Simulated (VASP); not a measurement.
# SrMg (R-3m) in VASP: notebook, part 2 of 2

VASP 6.6.1.

**3. Single point, PBEsol**

INCAR

```
PREC = Accurate
ENCUT = 520
EDIFF = 1E-7
ISMEAR = 0
SIGMA = 0.15
LREAL = F
LASPH = T
NELM = 100
ALGO = Normal
ISIF = 2
LWAVE = F
LCHARG = T
GGA = PS
LELF = T
LVHAR = T
NBANDS = 13
```

KPOINTS

```
Automatic mesh
0
Gamma
  15 15 15
```

POSCAR

```
SrMg
1.0
    2.1554685771      1.2444603632      4.9553579824
   -2.1554685771      1.2444603632      4.9553579824
    0.0000000000     -2.4889207264      4.9553579824
Sr Mg
1 1
Direct
    0.5000000000      0.5000000000      0.5000000000
    0.0000000000      0.0000000000      0.0000000000
```

Potentials or basis: VASP PAW PBE potentials, release 64 (Sr_sv, Mg).

Command:

```
cat potpaw_PBE.64/Sr_sv/POTCAR potpaw_PBE.64/Mg/POTCAR > POTCAR
mpirun -np 1 vasp_std > vasp.out
```

Run time: 6.7 min. Hardware: 1 thread of Intel Xeon Platinum 8488C (Sapphire Rapids), shared host; peak memory 0.57 GiB.

Results (log left out):

```
Free energy            : -3.2219 eV
Pressure               : 0.1 GPa
Band gap on the k mesh : zero (band 6 reaches 2.41 eV, above the bottom of band 7 at 1.11 eV)
```

Stress tensor (GPa, compression positive):
```
-0.55  0.00  0.00
 0.00 -0.55  0.00
 0.00  0.00  1.30
```

Levels at points of the mesh, in eV from the Fermi level:
| k point | band 3 | band 4 | band 5 | band 6 | band 7 | band 8 | band 9 | band 10 |
| --- | --- | --- | --- | --- | --- | --- | --- | --- |
| (0.00, 0.00, 0.00) | -18.02 | -18.02 | -4.59 | 0.43 | 1.59 | 2.56 | 2.56 | 3.40 |

Caveat: the PAW data sets were made with another functional, which shifts forces and pressure a little.

**4. Single point, PBEsol**

INCAR

```
PREC     = Accurate       # precision mode
ENCUT    = 520            # plane-wave cutoff, eV
EDIFF    = 1E-6           # SCF threshold, eV
ISMEAR   = 0              # smearing method
SIGMA    = 0.15           # smearing width, eV
LREAL    = False          # projectors in reciprocal space
LASPH    = True           # aspherical terms in the spheres
NELM     = 100            # most SCF steps
ALGO     = Normal         # electronic algorithm
ISIF     = 2              # what is computed and relaxed
LWAVE    = False          # write WAVECAR
LCHARG   = False          # write CHGCAR
GGA      = PS             # functional
NBANDS   = 13             # bands
```

KPOINTS is that of step 3.

POSCAR

```
SrMg
1.0
    1.9779582002      1.1419746994      5.8846983664
   -1.9779582002      1.1419746994      5.8846983664
    0.0000000000     -2.2839493987      5.8846983664
Sr Mg
1 1
Direct
    0.5000000000      0.5000000000      0.5000000000
    0.0000000000      0.0000000000      0.0000000000
```

Potentials or basis: VASP PAW PBE potentials, release 64 (Sr_sv, Mg).

Command:

```
cat potpaw_PBE.64/Sr_sv/POTCAR potpaw_PBE.64/Mg/POTCAR > POTCAR
mpirun -np 1 vasp_std > vasp.out
```

OUTCAR:

```text
PREC = Accurate
   ENCUT = 520
   EDIFF = 1E-6
   ISMEAR = 0
   LREAL = False
   LASPH = True
   NELM = 100
   ISIF = 2
   GGA = PS

 ion  position               nearest neighbor table
   1  0.500  0.500  0.500-   2 3.72   2 3.72   2 3.72   2 3.72   2 3.72   2 3.72
   2  0.000  0.000  0.000-   1 3.72   1 3.72   1 3.72   1 3.72   1 3.72   1 3.72

  LATTYP: Found a trigonal (rhomboedric) cell.
 ALAT       =     6.3123767092
 COS(alpha) =     0.8036285273

  Lattice vectors:

[... 571 lines left out ...]
------------------------ aborting loop because EDIFF is reached ----------------------------------------

  FORCE on cell =-STRESS in cart. coord.  units (eV):
  Direction    XX          YY          ZZ          XY          YZ          ZX
  --------------------------------------------------------------------------------------
  -------------------------------------------------------------------------------------
  Total       -0.3338015     -0.3338015     -0.8716682      0.0000000     -0.0000000     -0.0000000
  in kB       -6.7057890     -6.7057890    -17.5110714      0.0000000     -0.0000000     -0.0000000
  external PRESSURE =     -10.3075498 kB  Pullay stress =       0.0000000 kB

 VOLUME and BASIS-vectors are now :
 -----------------------------------------------------------------------------
  energy-cutoff  :      520.00
  volume of cell :       79.75
      direct lattice vectors                 reciprocal lattice vectors
     1.977958200  1.141974699  5.884698366     0.252785928  0.145946024  0.056644081
    -1.977958200  1.141974699  5.884698366    -0.252785928  0.145946024  0.056644081
     0.000000000 -2.283949399  5.884698366     0.000000000 -0.291892048  0.056644081

 POSITION                                       TOTAL-FORCE (eV/Angst)
 -----------------------------------------------------------------------------------
      0.00000      0.00000      8.82705        -0.000000      0.000000     -0.000000
      0.00000      0.00000      0.00000         0.000000      0.000000      0.000000
 -----------------------------------------------------------------------------------
    total drift:                                0.000000      0.000000     -0.000000

  FREE ENERGIE OF THE ION-ELECTRON SYSTEM (eV)
  ---------------------------------------------------
  free  energy   TOTEN  =        -3.3019085370 eV

  energy  without entropy=       -3.2748879042  energy(sigma->0) =       -3.28839822
```

stdout:

```text
POSCAR found type information on POSCAR SrMg
 POSCAR found :  2 types and       2 ions
 scaLAPACK will be used
 -----------------------------------------------------------------------------
|                                                                             |
|                                                                             |
|     You enforced a specific xc type in the INCAR file but a different       |
|     I HOPE YOU KNOW WHAT YOU ARE DOING!                                     |
|                                                                             |
 -----------------------------------------------------------------------------

 LDA part: xc-table for (Slater+PW92), standard interpolation
 POSCAR, INCAR and KPOINTS ok, starting setup
 FFT: planning ... GRIDC
 FFT: planning ... GRID_SOFT
 FFT: planning ... GRID
 WAVECAR not read
 entering main loop
```

It took 7.9 min on 1 thread of Intel Xeon Platinum 8488C (Sapphire Rapids), shared host; peak memory 0.63 GiB.

What came out:

```
Free energy            : -3.3019 eV
Pressure               : -1.0 GPa
Band gap on the k mesh : zero (band 6 reaches 1.82 eV, above the bottom of band 7 at 1.26 eV)
```

Caveat: the PAW data sets were made with another functional, which shifts forces and pressure a little.

**5. Overview**

```tsv
cell	gap on the mesh (eV)	pressure (GPa)
a = 5.759 Å, angles 42.8°, 2 atoms	none	-0.2
a = 5.545 Å, angles 45.7°, 2 atoms	none	0.1
a = 6.312 Å, angles 36.5°, 2 atoms	none	-1.0
```

Alike in all rows: task single point; level PBEsol; potentials or basis VASP PAW PBE potentials, release 64 (Sr_sv, Mg); no spin polarisation; k mesh 15 × 15 × 15; cutoff (eV) 520; smearing gaussian 0.15 eV.

Caveats: the PAW data sets were made with another functional, which shifts forces and pressure a little.

Total energies depend on the potentials used, so only differences within one code and one set of settings carry meaning.
